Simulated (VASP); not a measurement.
# Band-edge properties of Rb2O, part 7 of 10

Aim: the gap of Rb2O, the masses at its band edges and their response to strain. The start is a computed cell from the Materials Project.

VASP 6.6.1, plane waves and PAW; the level of theory is named at each step.

So far, least gap on mesh and path (eV): step 3 (bands on a dense mesh, LDA) 0.357; step 5 (bands with spin-orbit coupling, LDA, spin-orbit coupling) 0.355; step 8 (bands on the mesh of the strain series, LDA) 0.356; step 10 (bands of the strained cell, strain hydrostatic -0.5 %, LDA) 0.369; step 12 (bands of the strained cell, strain hydrostatic 0.5 %, LDA) 0.346.

## (15) Strained cell, atoms relaxed, strain along x 0.5 %

Level of this step: LDA; plane waves and PAW (Rb_sv, O) (VASP).

The input, INCAR:

```
SYSTEM = Rb2O
PREC = Accurate
ENCUT = 520
EDIFF = 1E-06
NELM = 100
ISMEAR = 0
SIGMA = 0.02
LREAL = .FALSE.
ALGO = Normal
GGA = CA
NBANDS = 18
LORBIT = 11
LWAVE = .FALSE.
LCHARG = .FALSE.
KPAR = 4
IBRION = 2
NSW = 30
ISIF = 2
EDIFFG = -0.003
```

The input, POSCAR:

```
Rb2O
1.0
    2.1733004209      1.2485130180      5.9389880000
   -2.1733004209      1.2485130180      5.9389880000
    0.0000000000     -2.4970260360      5.9389880000
Rb O
2 1
Direct
    0.2671446482      0.2671446482      0.2671446482
    0.7328553518      0.7328553518      0.7328553518
    0.0000000000      0.0000000000      0.0000000000
```

The input, KPOINTS:

```
Automatic mesh
0
Gamma
8 8 8
0 0 0
```

The projector-augmented-wave data sets are Rb_sv and O (LDA family, release 64).

The run is started by

```
$ mpirun -np 4 vasp_std
```

The program printed:

```text
[... set-up lines as in an earlier step ...]
 entering main loop
       N       E                     dE             d eps       ncg     rms          rms(c)
DAV:   1     0.133537120268E+03    0.13354E+03   -0.10835E+04  5400   0.115E+03
DAV:   2    -0.700361184384E+01   -0.14054E+03   -0.13685E+03  7430   0.232E+02
DAV:   3    -0.163978824259E+02   -0.93943E+01   -0.93745E+01  7624   0.602E+01
DAV:   4    -0.165587289732E+02   -0.16085E+00   -0.16075E+00  7932   0.680E+00
[...]
DAV:  15    -0.108213855795E+02    0.57101E-04   -0.42642E-04  5876   0.644E-02    0.243E-03
DAV:  16    -0.108213866285E+02   -0.10490E-05   -0.10542E-05  6484   0.150E-02    0.361E-03
DAV:  17    -0.108213865312E+02    0.97315E-07   -0.65574E-07  3698   0.381E-03
   1 F= -.10821387E+02 E0= -.10821387E+02  d E =-.108214E+02
[...]
2 F= -.10821405E+02 E0= -.10821405E+02  d E =-.182451E-04
[...]
3 F= -.10821442E+02 E0= -.10821442E+02  d E =-.554080E-04
[...]
4 F= -.10821437E+02 E0= -.10821437E+02  d E =-.506258E-04
[...]
5 F= -.10821453E+02 E0= -.10821453E+02  d E =-.663366E-04
[...]
reached required accuracy - stopping structural energy minimisation
```

It took 2.5 min on 4 MPI ranks of Intel Xeon 6975P-C (Granite Rapids), shared host; peak memory 1.7 GiB; 9 min of CPU time.

Parts of OUTCAR (step 15):

```text
  Total       -1.2640217     -1.2069459     -0.4619044      0.0000000      0.0026829      0.0000000
  in kB      -20.9453960    -19.9996245     -7.6539586      0.0000000      0.0444575      0.0000000
  external PRESSURE =     -16.1996597 kB  Pullay stress =       0.0000000 kB

 POSITION                                       TOTAL-FORCE (eV/Angst)
 -----------------------------------------------------------------------------------
      0.00000     -0.00012      4.76434         0.000000     -0.000070     -0.000298
      0.00000      0.00012     13.05263         0.000000      0.000070      0.000298
      0.00000      0.00000      0.00000        -0.000000     -0.000000      0.000000
 -----------------------------------------------------------------------------------
    total drift:                                0.000000     -0.000000      0.000000

  FREE ENERGIE OF THE ION-ELECTRON SYSTEM (eV)
  ---------------------------------------------------
  free  energy   TOTEN  =       -10.8214528678 eV

  energy  without entropy=      -10.8214528678  energy(sigma->0) =      -10.82145287

[... 2 parts as in an earlier step ...]

[... 2 further parts left out ...]
[key lines of the parts left out:]
E-fermi :   0.1781
```

Hardly anything moved in the relaxation; the energy changed by under 0.2 meV an atom.

## (16) Bands of the strained cell, strain along x 0.5 %

Edit INCAR of step 15 so:

```diff
@@ -10,3 +10,3 @@
 GGA = CA
-NBANDS = 18
+NBANDS = 25
 LORBIT = 11
@@ -15,5 +15,2 @@
 KPAR = 4
-IBRION = 2
-NSW = 30
 ISIF = 2
-EDIFFG = -0.003
```

The input, POSCAR:

```
Rb2O
1.0
    2.1733004209      1.2485130180      5.9389880000
   -2.1733004209      1.2485130180      5.9389880000
    0.0000000000     -2.4970260360      5.9389880000
Rb O
2 1
Direct
    0.2673887175      0.2673887175      0.2674361920
    0.7326112825      0.7326112825      0.7325638080
    0.0000000000      0.0000000000      0.0000000000
```

KPOINTS is that of step 15.

The input, KPOINTS_OPT:

```
Line mode
16
Line-mode
Reciprocal
  0.00000000   0.00000000   0.00000000 GAMMA
 -0.50000000  -0.50000000  -1.00000000 Y

 -0.50000000  -0.50000000  -1.00000000 Y
 -0.69612919  -0.69612919  -1.10774161 F

 -0.69612919  -0.69612919  -1.10774161 F
  0.00000000   0.00000000  -0.50000000 L

  0.00000000   0.00000000  -0.50000000 L
  0.19558914  -0.19558914  -0.50000000 I

  0.80441086   0.19558914   0.50000000 I1
  0.50000000   0.50000000   0.50000000 Z

  0.50000000   0.50000000   0.50000000 Z
  0.69612919   0.69612919   0.10774161 F1

 -0.50000000  -0.50000000  -1.00000000 Y
 -0.39368453  -0.60631547  -1.00000000 X1

  0.39368453  -0.39368453   0.00000000 X
  0.00000000   0.00000000   0.00000000 GAMMA

  0.00000000   0.00000000   0.00000000 GAMMA
  0.00000000  -0.50000000  -0.50000000 N

  0.50000000   0.00000000   0.00000000 M
  0.00000000   0.00000000   0.00000000 GAMMA
```

The run is started by

```
$ mpirun -np 4 vasp_std
```

The program printed:

```text
[... set-up lines as in an earlier step ...]
 entering main loop
       N       E                     dE             d eps       ncg     rms          rms(c)
DAV:   1     0.116912820745E+03    0.11691E+03   -0.10294E+04  7500   0.826E+02
DAV:   2    -0.937521175471E+01   -0.12629E+03   -0.12036E+03 10568   0.187E+02
DAV:   3    -0.164448067345E+02   -0.70696E+01   -0.70364E+01 10357   0.402E+01
DAV:   4    -0.165667073099E+02   -0.12190E+00   -0.12181E+00 10704   0.416E+00
[...]
DAV:  15    -0.108214522638E+02    0.69510E-04   -0.32158E-04  9258   0.478E-02    0.690E-03
DAV:  16    -0.108214535010E+02   -0.12372E-05   -0.92537E-06  8434   0.125E-02    0.578E-03
DAV:  17    -0.108214529513E+02    0.54970E-06   -0.11961E-06  5132   0.290E-03
   1 F= -.10821453E+02 E0= -.10821453E+02  d E =-.103290E-14
 Start KPOINTS_OPT (optional k-point list driver)
k-point batch [1-150\160]
       N       E                     dE             ncg
DAV:   1    -0.210107039214E+05   -0.10621E+06     7500
DAV:   2    -0.378384050350E+05   -0.16828E+05    10010
DAV:   3    -0.390191440658E+05   -0.11807E+04    10961
DAV:   4    -0.390455696152E+05   -0.26426E+02    10569
DAV:   5    -0.390460096512E+05   -0.44004E+00    10545
DAV:   6    -0.390460142241E+05   -0.45730E-02    10764
DAV:   7    -0.390460142829E+05   -0.58768E-04     9200
DAV:   8    -0.390460142835E+05   -0.62751E-06     6650
k-point batch [151-160\160]
       N       E                     dE             ncg
DAV:   1     0.816469189860E+05   -0.32784E+04      500
DAV:   2     0.805438820197E+05   -0.11030E+04      659
DAV:   3     0.804697562445E+05   -0.74126E+02      757
DAV:   4     0.804679475965E+05   -0.18086E+01      664
DAV:   5     0.804679226835E+05   -0.24913E-01      696
DAV:   6     0.804679223756E+05   -0.30794E-03      712
DAV:   7     0.804679223738E+05   -0.17774E-05      624
DAV:   8     0.804679223738E+05   -0.23501E-07      448
```

It took 2.7 min on 4 MPI ranks; peak memory 2.4 GiB.

Parts of OUTCAR (step 16):

```text
  Total       -1.2556986     -1.1986267     -0.4496971      0.0000000      0.0026748      0.0000000
  in kB      -20.8074786    -19.8617727     -7.4516788      0.0000000      0.0443228      0.0000000
  external PRESSURE =     -16.0403100 kB  Pullay stress =       0.0000000 kB

 POSITION                                       TOTAL-FORCE (eV/Angst)
 -----------------------------------------------------------------------------------
      0.00000     -0.00012      4.76434         0.000000     -0.000078      0.000578
      0.00000      0.00012     13.05263         0.000000      0.000078     -0.000578
      0.00000      0.00000      0.00000         0.000000     -0.000000     -0.000000
 -----------------------------------------------------------------------------------
    total drift:                               -0.000000     -0.000000      0.000000

  FREE ENERGIE OF THE ION-ELECTRON SYSTEM (eV)
  ---------------------------------------------------
  free  energy   TOTEN  =       -10.8214529513 eV

  energy  without entropy=      -10.8214529513  energy(sigma->0) =      -10.82145295

[... 2 parts as in an earlier step ...]

[... 1 further part left out ...]
[key lines of the parts left out:]
E-fermi :   0.1072
```

The electronic bands at the labelled points (eV, zero at the valence-band top; v1 is the highest filled band, c1 the lowest empty one):

| point | v3 | v2 | v1 | c1 | c2 | c3 | c4 |
| --- | --- | --- | --- | --- | --- | --- | --- |
| Γ | -0.83 | -0.49 | -0.48 | 0.35 | 4.53 | 5.54 | 5.57 |
| 0.53 of the way | -0.64 | -0.36 | -0.29 | 1.86 | 4.20 | 4.81 | 4.95 |
| Y | -0.72 | -0.15 | 0.00 | 2.60 | 3.42 | 3.90 | 5.84 |
| 0.53 of the way | -0.72 | -0.15 | -0.02 | 2.56 | 3.44 | 4.04 | 5.77 |
| F | -0.73 | -0.17 | -0.06 | 2.44 | 3.58 | 4.30 | 5.68 |
| 0.53 of the way | -0.65 | -0.15 | -0.02 | 2.58 | 3.44 | 4.07 | 5.67 |
| L | -0.55 | -0.14 | -0.04 | 2.68 | 3.34 | 4.50 | 5.80 |
| 0.47 of the way | -0.39 | -0.17 | -0.10 | 2.75 | 3.38 | 4.75 | 5.00 |
| I | -0.30 | -0.23 | -0.12 | 2.96 | 3.57 | 3.78 | 5.31 |
| jump to I1 | -0.30 | -0.23 | -0.12 | 2.96 | 3.57 | 3.78 | 5.31 |
| 0.53 of the way | -0.69 | -0.45 | -0.26 | 2.04 | 4.17 | 4.45 | 5.00 |
| Z | -1.00 | -0.47 | -0.46 | 1.87 | 3.30 | 5.15 | 6.18 |
| 0.53 of the way | -0.70 | -0.24 | -0.21 | 2.17 | 3.86 | 4.50 | 5.06 |
| F1 | -0.73 | -0.17 | -0.06 | 2.44 | 3.58 | 4.30 | 5.68 |
| jump to Y | -0.72 | -0.15 | 0.00 | 2.60 | 3.42 | 3.90 | 5.84 |
| 0.47 of the way | -0.65 | -0.17 | -0.02 | 2.67 | 3.46 | 3.86 | 5.77 |
| X1 | -0.46 | -0.20 | -0.07 | 2.88 | 3.62 | 3.68 | 5.57 |
| jump to X | -0.46 | -0.20 | -0.07 | 2.88 | 3.62 | 3.68 | 5.57 |
| 0.47 of the way | -0.48 | -0.42 | -0.12 | 2.07 | 4.30 | 4.51 | 5.08 |
| Γ | -0.83 | -0.49 | -0.48 | 0.35 | 4.53 | 5.54 | 5.57 |
| 0.47 of the way | -0.84 | -0.39 | -0.32 | 1.55 | 4.16 | 5.09 | 5.71 |
| N | -0.72 | -0.15 | 0.00 | 2.59 | 3.40 | 3.91 | 5.84 |
| jump to M | -0.55 | -0.13 | -0.05 | 2.68 | 3.33 | 4.48 | 5.80 |
| 0.53 of the way | -0.69 | -0.49 | -0.32 | 1.38 | 4.41 | 4.91 | 5.82 |
| Γ | -0.83 | -0.49 | -0.48 | 0.35 | 4.53 | 5.54 | 5.57 |

Of the projections kept (Rb, O), the largest for each band there; the rest of the weight can lie on other orbitals:

| point | v3 | v2 | v1 | c1 | c2 | c3 | c4 |
| --- | --- | --- | --- | --- | --- | --- | --- |
| Γ | O 0.92 | O 0.92 | O 0.92 | Rb 0.84 | O 0.59 | Rb 1.00 | Rb 1.00 |
| Y | O 0.90 | O 0.91 | O 0.91 | Rb 0.98 | O 0.53 | Rb 0.99 | Rb 0.82 |
| F | O 0.90 | O 0.91 | O 0.91 | Rb 0.58 | Rb 0.84 | Rb 0.82 | Rb 0.84 |
| L | O 0.91 | O 0.91 | O 0.90 | Rb 0.80 | Rb 0.97 | Rb 0.99 | Rb 0.58 |
| I | O 0.91 | O 0.90 | O 0.92 | Rb 0.94 | Rb 0.91 | Rb 0.70 | Rb 0.93 |
| I1 | O 0.91 | O 0.90 | O 0.92 | Rb 0.94 | Rb 0.91 | Rb 0.70 | Rb 0.93 |

The electronic bands as a text plot (rows in eV, shown from -1.0 to 6.4 only; labels by their first letter):

```
    6.2 | +    +     ++  ++++++  +++   +     ++             + +
    5.9 |  +    +++++  +            +   +++++           +++++++
    5.6 |+++   +  ++ ++ +       +      +++ ++     ++++++++     ++
    5.3 |  +  +          + +++    +          +  +++   +        +
    5.0 |   ++            +   ++ + + ++       ++       +      +
    4.7 |    +          +++         +           +   +   +    +  +
    4.4 |++++ +   +   ++      +++    ++  +    ++++++ ++  + +++++
    4.1 |    + +++ +++     + ++++    + ++    +         +  + +
    3.7 |     +             ++      + +   +++++         +
    3.4 |      +++++++++++++     +++   ++++++            +++
    3.1 |
    2.8 |              ++++++              +++
    2.5 |      ++++++++      +         ++++   +          +++
    2.2 |     +               +       +        +        +   +
    1.9 |    +                 +++++++          +      +
    1.6 |   +                                                +
    1.3 |  +                                     +            +
    1.0 |                                             +
    0.7 | +                                       +  +         +
    0.4 |+                                         ++           +
    0.1 |      **********              *****             **
   -0.2 |   *********************    *************     ********
   -0.5 |*******     *****   ********  ** **   ********    ******
   -0.8 |***    *****          ********  *        *********   ***
         Γ      Y F    L   I|I    Z     F|X|X       Γ    N|M    Γ
```

On this path the gap is indirect, 0.35 eV, with the valence top at Y and the conduction bottom at Γ. The least direct gap is 0.84 eV.

## (17) Strained cell, atoms relaxed

Edit INCAR of step 16 so:

```diff
@@ -10,3 +10,3 @@
 GGA = CA
-NBANDS = 25
+NBANDS = 18
 LORBIT = 11
@@ -15,2 +15,5 @@
 KPAR = 4
+IBRION = 2
+NSW = 30
 ISIF = 2
+EDIFFG = -0.003
```

The input, POSCAR:

```
Rb2O
1.0
    2.1624879810      1.2422704529      5.9389880000
   -2.1624879810      1.2422704529      5.9389880000
    0.0000000000     -2.4845409058      5.9389880000
Rb O
2 1
Direct
    0.2671446482      0.2671446482      0.2671446482
    0.7328553518      0.7328553518      0.7328553518
    0.0000000000      0.0000000000      0.0000000000
```

KPOINTS is that of step 16.

The run is started by

```
$ mpirun -np 4 vasp_std
```

The program printed:

```text
[... set-up lines as in an earlier step ...]
 entering main loop
       N       E                     dE             d eps       ncg     rms          rms(c)
DAV:   1     0.133375802620E+03    0.13338E+03   -0.10865E+04  5400   0.115E+03
DAV:   2    -0.728522563633E+01   -0.14066E+03   -0.13622E+03  7502   0.233E+02
DAV:   3    -0.164373650115E+02   -0.91521E+01   -0.91346E+01  7694   0.595E+01
DAV:   4    -0.165853974293E+02   -0.14803E+00   -0.14795E+00  7732   0.649E+00
[...]
DAV:  15    -0.108330500178E+02    0.66032E-04   -0.49981E-04  5876   0.704E-02    0.241E-03
DAV:  16    -0.108330511592E+02   -0.11414E-05   -0.11863E-05  6518   0.164E-02    0.332E-03
DAV:  17    -0.108330510913E+02    0.67896E-07   -0.61271E-07  3758   0.377E-03
   1 F= -.10833051E+02 E0= -.10833051E+02  d E =-.108331E+02
[...]
2 F= -.10833075E+02 E0= -.10833075E+02  d E =-.234104E-04
[...]
3 F= -.10833121E+02 E0= -.10833121E+02  d E =-.699124E-04
[...]
4 F= -.10833108E+02 E0= -.10833108E+02  d E =-.564526E-04
[...]
5 F= -.10833133E+02 E0= -.10833133E+02  d E =-.816398E-04
[...]
reached required accuracy - stopping structural energy minimisation
```

Elapsed: 2.5 min, on 4 MPI ranks; peak memory 1.7 GiB; 8.9 min of CPU time.

Parts of OUTCAR (step 17):

```text
  Total       -1.1730587     -1.1152502     -0.4561687      0.0000000      0.0024151      0.0000000
  in kB      -19.6334570    -18.6659170     -7.6348857      0.0000000      0.0404215      0.0000000
  external PRESSURE =     -15.3114199 kB  Pullay stress =       0.0000000 kB

 POSITION                                       TOTAL-FORCE (eV/Angst)
 -----------------------------------------------------------------------------------
      0.00000      0.00004      4.75465         0.000000     -0.000016      0.000237
      0.00000     -0.00004     13.06232         0.000000      0.000016     -0.000237
      0.00000      0.00000      0.00000         0.000000     -0.000000      0.000000
 -----------------------------------------------------------------------------------
    total drift:                               -0.000000      0.000000     -0.000000

  FREE ENERGIE OF THE ION-ELECTRON SYSTEM (eV)
  ---------------------------------------------------
  free  energy   TOTEN  =       -10.8331327311 eV

  energy  without entropy=      -10.8331327311  energy(sigma->0) =      -10.83313273

[... 2 parts as in an earlier step ...]

[... 2 further parts left out ...]
[key lines of the parts left out:]
E-fermi :   0.1428
```

[end of part 7 of 10]

[Lines on the potential files, build, host, timing and source positions are cut from VASP's logs without a mark.]

[Logs are printed without paths, hosts, clocks, repeated set-up lines and the standing remarks that a program may print on its own settings, such as how far it seeks lower states.]

[Hosts, paths, dates, database ids (printed as entryN), source tags and the programs' standing remarks are cut or masked in the printed files.]

[In band tables of VASP the shares of atoms and orbitals are scaled to a sum of 1 inside the atoms' spheres.]
